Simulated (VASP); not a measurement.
# SrLaGaO4 (I4mm) in VASP: further runs

SrLaGaO4 is run at these levels: PBEsol+D4; tasks: single point.

All numbers are computed with VASP 6.6.1; they aren't measurements. Logs are shortened: lines on timing, memory, paths and dates and some standing lists are left out, and cuts for length are marked.

### Step 1. The cell of the first run

The structure is tetragonal, space group I4mm (No. 107). The conventional cell has a = 3.900 Å, b = 3.900 Å, c = 12.590 Å, α = 90.00°, β = 90.00°, γ = 90.00°. Within 3.3 Å of Sr (site symmetry 4mm) lie 9 O at 2.43 to 2.78 Å and 4 Ga at 3.25 Å. Within 3.1 Å of La (site symmetry 4mm) lie 9 O at 2.36 to 2.77 Å. Ga (site symmetry 4mm) has 6 O at 1.95 to 2.13 Å within 2.6 Å. O (site symmetry 2mm) has 2 Ga at 1.95 Å and 2 La at 2.60 Å and 2 Sr at 2.69 Å and 8 O at 2.76 to 2.95 Å within 3.0 Å. O (site symmetry 4mm) has 1 Ga at 2.13 Å and 1 Sr at 2.43 Å and 4 La at 2.77 Å and 4 O at 2.80 Å within 2.9 Å. Within 2.8 Å of O (site symmetry 4mm) lie 1 Ga at 2.09 Å and 1 La at 2.36 Å and 4 Sr at 2.78 Å.

### Step 2. Single point, PBEsol+D4

The input, INCAR:

```
SYSTEM = SrLaGaO4
PREC     = Accurate       ! precision mode
ENCUT    = 520            ! plane-wave cutoff, eV
EDIFF    = 1E-6           ! SCF threshold, eV
ISMEAR   = 0              ! smearing method
SIGMA    = 0.01           ! smearing width, eV
LREAL    = .FALSE.        ! projectors in reciprocal space
LASPH    = .TRUE.         ! aspherical terms in the spheres
NELM     = 60             ! most SCF steps
ALGO     = Normal         ! electronic algorithm
ISIF     = 2              ! what is computed and relaxed
LWAVE    = .FALSE.        ! write WAVECAR
LCHARG   = .FALSE.        ! write CHGCAR
GGA      = PS             ! functional
IVDW     = 13             ! dispersion correction
NBANDS   = 38             ! bands
```

The input, KPOINTS:

```
regular mesh
0
G
  4 4 4
  0 0 0
```

The input, POSCAR:

```
SrLaGaO4
1.0
   -1.9499330000      1.9499330000      6.2951030000
    1.9499330000     -1.9499330000      6.2951030000
    1.9499330000      1.9499330000     -6.2951030000
Sr La Ga O
1 1 1 4
Direct
    0.6417640000      0.6417640000      0.0000000000
    0.3579200000      0.3579200000      0.0000000000
    0.0045900000      0.0045900000      0.0000000000
    0.9949130000      0.4949130000      0.5000000000
    0.4949130000      0.9949130000      0.5000000000
    0.8350760000      0.8350760000      0.0000000000
    0.1708240000      0.1708240000      0.0000000000
```

Potentials or basis: VASP PAW PBE potentials, release 64 (Sr_sv, La, Ga_d, O).

Run with:

```console
cat potpaw_PBE.64/Sr_sv/POTCAR potpaw_PBE.64/La/POTCAR potpaw_PBE.64/Ga_d/POTCAR potpaw_PBE.64/O/POTCAR > POTCAR
mpirun -np 1 vasp_std > vasp.out
```

OUTCAR:

```text
SYSTEM = SrLaGaO4
   PREC = Accurate
   ENCUT = 520
   EDIFF = 1E-6
   ISMEAR = 0
   LREAL = .FALSE.
   LASPH = .TRUE.
   NELM = 60
   ISIF = 2
   GGA = PS
   IVDW = 13

 ion  position               nearest neighbor table
   1  0.642  0.642  0.000-   6 2.43   5 2.69   4 2.69   5 2.69   4 2.69   7 2.78   7 2.78   7 2.78
                             7 2.78   3 3.25   3 3.25   3 3.25   3 3.25   2 3.57   2 3.87   2 3.87
   2  0.358  0.358  0.000-   7 2.36   5 2.60   4 2.60   4 2.60   5 2.60   6 2.77   6 2.77   6 2.77
                             6 2.77   1 3.57   1 3.87   1 3.87   1 3.87   1 3.87
   3  0.005  0.005  0.000-   4 1.95   5 1.95   4 1.95   5 1.95   7 2.09   6 2.13   1 3.25   1 3.25
                             1 3.25   1 3.25
   4  0.995  0.495  0.500-   3 1.95   3 1.95   2 2.60   2 2.60   1 2.69   1 2.69
   5  0.495  0.995  0.500-   3 1.95   3 1.95   2 2.60   2 2.60   1 2.69   1 2.69
   6  0.835  0.835  0.000-   3 2.13   1 2.43   2 2.77   2 2.77   2 2.77   2 2.77
   7  0.171  0.171  0.000-   3 2.09   2 2.36   1 2.78   1 2.78   1 2.78   1 2.78

  LATTYP: Found a body centered tetragonal cell.
 ALAT       =     3.8998660000
 C/A-ratio  =     3.2283688722

  Lattice vectors:

 A1 = (  -1.9499330000,   1.9499330000,   6.2951030000)
 A2 = (   1.9499330000,  -1.9499330000,   6.2951030000)
 A3 = (   1.9499330000,   1.9499330000,  -6.2951030000)

Analysis of symmetry for initial positions (statically):
=====================================================================
 Subroutine PRICEL returns:
 Original cell was already a primitive cell.

 Routine SETGRP: Setting up the symmetry group for a
 body centered tetragonal supercell.

 Subroutine GETGRP returns: Found  8 space group operations
 (whereof  8 operations were pure point group operations)
 out of a pool of 16 trial point group operations.

The static configuration has the point symmetry C_4v.

Analysis of symmetry for dynamics (positions and initial velocities):
=====================================================================
 Subroutine PRICEL returns:
 Original cell was already a primitive cell.

 Routine SETGRP: Setting up the symmetry group for a
 body centered tetragonal supercell.

 Subroutine GETGRP returns: Found  8 space group operations
 (whereof  8 operations were pure point group operations)
 out of a pool of 16 trial point group operations.

The dynamic configuration has the point symmetry C_4v.

 Subroutine INISYM returns: Found  8 space group operations
 (whereof  8 operations are pure point group operations),
 and found     1 'primitive' translations

----------------------------------------------------------------------------------------

                                     Primitive cell

  volume of cell :      95.7419

  direct lattice vectors                    reciprocal lattice vectors
    -1.949933000  1.949933000  6.295103000     0.000000000  0.256419067  0.079426818
     1.949933000 -1.949933000  6.295103000     0.256419067  0.000000000  0.079426818
     1.949933000  1.949933000 -6.295103000     0.256419067  0.256419067  0.000000000

  length of vectors
     6.872612254  6.872612254  6.872612254     0.268438740  0.268438740  0.362631322

  position of ions in fractional coordinates (direct lattice)
     0.641764000  0.641764000  0.000000000
     0.357920000  0.357920000  0.000000000
     0.004590000  0.004590000  0.000000000
     0.994913000  0.494913000  0.500000000
     0.494913000  0.994913000  0.500000000
     0.835076000  0.835076000  0.000000000
     0.170824000  0.170824000  0.000000000

  ion indices of the primitive-cell ions
   primitive index   ion index
                 1           1
                 2           2
                 3           3
                 4           4
                 5           5
                 6           6
                 7           7

----------------------------------------------------------------------------------------

 KPOINTS: regular mesh

Automatic generation of k-mesh.
 Grid dimensions read from file:
 generate k-points for:    4    4    4

 Generating k-lattice:

  Cartesian coordinates                     Fractional coordinates (reciprocal lattice)
     0.000000000  0.064104767  0.019856704     0.250000000  0.000000000  0.000000000
     0.064104767  0.000000000  0.019856704     0.000000000  0.250000000  0.000000000
     0.064104767  0.064104767  0.000000000     0.000000000  0.000000000  0.250000000

  Length of vectors
     0.067109685  0.067109685  0.090657830

  Shift w.r.t. Gamma in fractional coordinates (k-lattice)
     0.000000000  0.000000000  0.000000000

 Subroutine IBZKPT returns following result:
 ===========================================

 Found     13 irreducible k-points:

 Following reciprocal coordinates:
            Coordinates               Weight
  0.000000  0.000000  0.000000      1.000000
  0.250000  0.000000 -0.000000      8.000000
  0.500000  0.000000 -0.000000      4.000000
  0.250000  0.250000 -0.000000      8.000000
  0.500000  0.250000 -0.000000     16.000000
 -0.250000  0.250000  0.000000      4.000000
  0.500000  0.500000 -0.000000      2.000000
  0.250000  0.250000  0.250000      2.000000
 -0.250000  0.250000  0.250000      4.000000
  0.500000  0.500000  0.250000      4.000000
 -0.250000  0.500000  0.250000      8.000000
 -0.250000 -0.250000  0.250000      2.000000
  0.500000  0.500000  0.500000      1.000000
   k-points           NKPTS =     13   k-points in BZ     NKDIM =     13   number of bands    NBANDS=     38
   number of dos      NEDOS =    301   number of ions     NIONS =      7
   total plane-waves  NPLWV = 157464
   dimension x,y,z NGX =    54 NGY =   54 NGZ =   54
   dimension x,y,z NGXF=   108 NGYF=  108 NGZF=  108
   ions per type =               1   1   1   4
   NGX,Y,Z   is equivalent  to a cutoff of  13.06, 13.06, 13.06 a.u.
   NGXF,Y,Z  is equivalent  to a cutoff of  26.12, 26.12, 26.12 a.u.
 SYSTEM =  SrLaGaO4
   PREC   = accura    normal or accurate (medium, high low for compatibility)
   ISTART =      0    job   : 0-new  1-cont  2-samecut
   ICHARG =      2    charge: 1-file 2-atom 10-const
   ISPIN  =      1    spin polarized calculation?
   LNONCOLLINEAR =      F non collinear calculations
   LSORBIT =      F    spin-orbit coupling
   LASPH  =      T    aspherical Exc in radial PAW
   ENCUT  =  520.0 eV  38.22 Ry    6.18 a.u.  12.78 12.78 12.78*2*pi/ulx,y,z
   NELM   =     60;   NELMIN=  2; NELMDL= -5     # of ELM steps
   EDIFF  = 0.1E-05   stopping-criterion for ELM
   LREAL  =      F    real-space projection
   EDIFFG = 0.1E-04   stopping-criterion for IOM
   NSW    =      0    number of steps for IOM
   IBRION =     -1    ionic relax: 0-MD 1-quasi-New 2-CG
   NFREE  =      0    steps in history (QN), initial steepest desc. (CG)
   ISIF   =      2    stress and relaxation
   ISYM   =      2    0-nonsym 1-usesym 2-fastsym
   POTIM  = 0.5000    time-step for ionic-motion
   TEBEG  =    0.0;   TEEND  =   0.0 temperature during run
   PSTRESS=    0.0 pullay stress
   NELECT =      58.0000    total number of electrons
   NUPDOWN=      -1.0000    fix difference up-down
   EMIN   =  10.00;   EMAX   =-10.00  energy-range for DOS
   EFERMI =   0.00;   METHOD = LEGACY
   ISMEAR =     0;   SIGMA  =   0.01  broadening in eV -4-tet -1-fermi 0-gaus
   EFERMI_NEDOS =   21; number of points for ismear=-14 and -15
   IALGO  =     38    algorithm
   IMIX   =      4    mixing-type and parameters
     AMIX     =   0.40;   BMIX     =  1.00
     AMIX_MAG =   1.60;   BMIX_MAG =  1.00
  volume/ion in A,a.u.               =      13.68        92.30
  Fermi-wavevector in a.u.,A,eV,Ry     =   1.385214  2.617674 26.107088  1.918817
  Thomas-Fermi vector in A             =   2.509645
   LORBIT       =      0    0 simple, 1 ext, 2 COOP (PROOUT), +10 PAW based schemes
   GGA     = PS    functional components
   LHFCALC =     F    Hartree Fock is set to
   AEXX    =    0.0000 exact exchange contribution
   IVDW    =    13    specifies the selected vdW correction
   LEPSILON=     F    determine dielectric tensor
   LRPA    =     F    only Hartree local field effects (RPA)
 non-spin polarized calculation
 Gauss-broadening in eV      SIGMA  =   0.01
  energy-cutoff  :      520.00
  volume of cell :       95.74
 maximum number of plane-waves:      2592
 NGX is ok and might be reduce to    54
   NGX = 25   NGY = 25   NGZ = 25

 number of electron      58.0000000 magnetization

 Free energy of the ion-electron system (eV)
  ---------------------------------------------------
  ext. energy  EPLUGINS =         0.00000000
  ---------------------------------------------------
  free energy    TOTEN  =       -50.91251020 eV

  energy without entropy =      -50.91251020  energy(sigma->0) =      -50.91251020

 E-fermi :   4.4968     XC(G=0): -11.2432

 val. band max:        4.3564360767   @ k =   0.2500   0.0000  -0.0000
 cond. band min:       7.6551488461   @ k =   0.5000   0.5000   0.5000
 fundamental gap:      3.2987127694
 Fermi energy:         4.4967578716

 k-point     1 :       0.0000    0.0000    0.0000
  band No.  band energies     occupation
      1     -27.7747      2.00000
      2     -25.6705      2.00000
      3     -13.5358      2.00000
      4     -12.0639      2.00000
      5     -11.7173      2.00000
      6     -11.2822      2.00000
[... 30 lines left out ...]
     37       9.5612      0.00000
     38       9.5640      0.00000

 k-point     2 :       0.2500    0.0000   -0.0000
  band No.  band energies     occupation
      1     -27.7630      2.00000
      2     -25.6420      2.00000
      3     -13.3418      2.00000
      4     -12.3384      2.00000
      5     -11.7389      2.00000
      6     -11.5331      2.00000
[... 30 lines left out ...]
     37       9.6548      0.00000
     38      10.0768      0.00000
[... 408 lines left out ...]
     37       9.5737      0.00000
     38       9.6534      0.00000

 k-point    13 :       0.5000    0.5000    0.5000
  band No.  band energies     occupation
      1     -27.7734      2.00000
      2     -25.6729      2.00000
      3     -13.6177      2.00000
      4     -12.0644      2.00000
      5     -11.5898      2.00000
      6     -11.1387      2.00000
[... 30 lines left out ...]
     37       9.5753      0.00000
     38       9.6298      0.00000

------------------------ aborting loop because EDIFF is reached ----------------------------------------

  DFT-D4 for vdW energy calculation

  Edisp (eV):   -1.00815

  FORCE on cell =-STRESS in cart. coord.  units (eV):
  Direction    XX          YY          ZZ          XY          YZ          ZX
  --------------------------------------------------------------------------------------
  -------------------------------------------------------------------------------------
  Total      -4.24850    -4.24850    -4.25127     0.00000     0.00000    -0.00000
  in kB     -71.09586   -71.09586   -71.14217     0.00000     0.00000    -0.00000
  external pressure =      -71.11 kB  Pullay stress =        0.00 kB

 VOLUME and BASIS-vectors are now :
 -----------------------------------------------------------------------------
  energy-cutoff  :      520.00
  volume of cell :       95.74
      direct lattice vectors                 reciprocal lattice vectors
    -1.949933000  1.949933000  6.295103000     0.000000000  0.256419067  0.079426818
     1.949933000 -1.949933000  6.295103000     0.256419067  0.000000000  0.079426818
     1.949933000  1.949933000 -6.295103000     0.256419067  0.256419067  0.000000000

 POSITION                                       TOTAL-FORCE (eV/Angst)
 -----------------------------------------------------------------------------------
      0.00000      0.00000      8.07994         0.000000      0.000000     -0.011224
      0.00000      0.00000      4.50629        -0.000000     -0.000000      0.145794
      0.00000      0.00000      0.05779        -0.000000     -0.000000      0.062073
      0.00000      1.94993      6.23106        -0.000000     -0.000000     -0.083139
      1.94993      0.00000      6.23106         0.000000      0.000000     -0.083139
      0.00000      0.00000     10.51378        -0.000000     -0.000000      0.079741
      0.00000      0.00000      2.15071        -0.000000     -0.000000     -0.110106
 -----------------------------------------------------------------------------------
    total drift:                                0.000002      0.000002      0.000090

  FREE ENERGIE OF THE ION-ELECTRON SYSTEM (eV)
  ---------------------------------------------------
  free  energy   TOTEN  =       -51.9206567611 eV

  energy  without entropy=      -51.9206567611  energy(sigma->0) =      -51.92065676
```

It took 5.4 min on 1 thread of Intel Xeon 8259CL, shared host; peak memory 0.45 GiB.

Results:

```
Free energy                : -51.9207 eV
Pressure                   : -7.1 GPa
Largest force              : 0.146 eV/Å
Band gap on the k mesh     : 3.30 eV (least direct gap 3.50 eV)
Dispersion energy per atom : -0.144 eV
```

Forces in eV/Å, atoms in the order of the input:
```
Sr   0.000  0.000 -0.011
La   0.000  0.000  0.146
Ga   0.000  0.000  0.062
O    0.000  0.000 -0.083
O    0.000  0.000 -0.083
O    0.000  0.000  0.080
O    0.000  0.000 -0.110
```

Caveat: the k points lie up to 0.42 Å⁻¹ apart; the PAW data sets were made with another functional, which shifts forces and pressure a little; spin-orbit coupling is left out, which moves the levels of the heavy elements. A k mesh can miss the band edges.

### Step 3. Single point, PBEsol+D4

The input, INCAR:

```
ALGO = Normal
EDIFF = 1E-7
ENCUT = 520
GGA = PS
ISIF = 2
ISMEAR = 0
IVDW = 13
LASPH = T
LCHARG = F
LREAL = F
LWAVE = F
NBANDS = 38
NELM = 80
PREC = Accurate
SIGMA = 0.01
```

The input, KPOINTS:

```
k-points
0
Gamma
  4 4 4
```

POSCAR is that of step 2.

Potentials or basis: VASP PAW PBE potentials, release 64 (Sr_sv, La, Ga_d, O).

Run with:

```console
cat potpaw_PBE.64/Sr_sv/POTCAR potpaw_PBE.64/La/POTCAR potpaw_PBE.64/Ga_d/POTCAR potpaw_PBE.64/O/POTCAR > POTCAR
mpirun -np 1 vasp_std > vasp.out
```

Run time: 5.3 min. Hardware: 1 thread of Intel Xeon 8259CL, shared host; peak memory 0.46 GiB.

Results (log left out):

```yaml
Free_energy: -51.9207 eV
Pressure: -7.1 GPa
Largest_force: 0.146 eV/Å
Band_gap_on_the_k_mesh: 3.30 eV (least direct gap 3.50 eV)
Dispersion_energy_per_atom: -0.144 eV
```

Forces in eV/Å, atoms in the order of the input:
```
Sr   0.000  0.000 -0.011
La   0.000  0.000  0.146
Ga   0.000  0.000  0.062
O    0.000  0.000 -0.083
O    0.000  0.000 -0.083
O    0.000  0.000  0.080
O    0.000  0.000 -0.110
```

Levels at points of the mesh, in eV from the valence-band top:
```tsv
k point	band 26	band 27	band 28	band 29	band 30	band 31	band 32	band 33
(0.00, 0.00, 0.00)	-0.67	-0.21	-0.21	-0.14	3.81	3.84	4.77	4.93
(0.50, 0.00, 0.00)	-0.89	-0.58	-0.29	-0.21	4.68	4.80	4.93	4.98
(0.50, 0.50, 0.00)	-0.23	-0.09	-0.09	-0.07	4.66	4.77	4.87	4.98
(0.50, 0.50, 0.50)	-0.51	-0.51	-0.20	-0.20	3.30	4.16	4.63	4.92
```

Caveat: the k points lie up to 0.42 Å⁻¹ apart; the PAW data sets were made with another functional, which shifts forces and pressure a little; spin-orbit coupling is left out, which moves the levels of the heavy elements. A k mesh can miss the band edges.
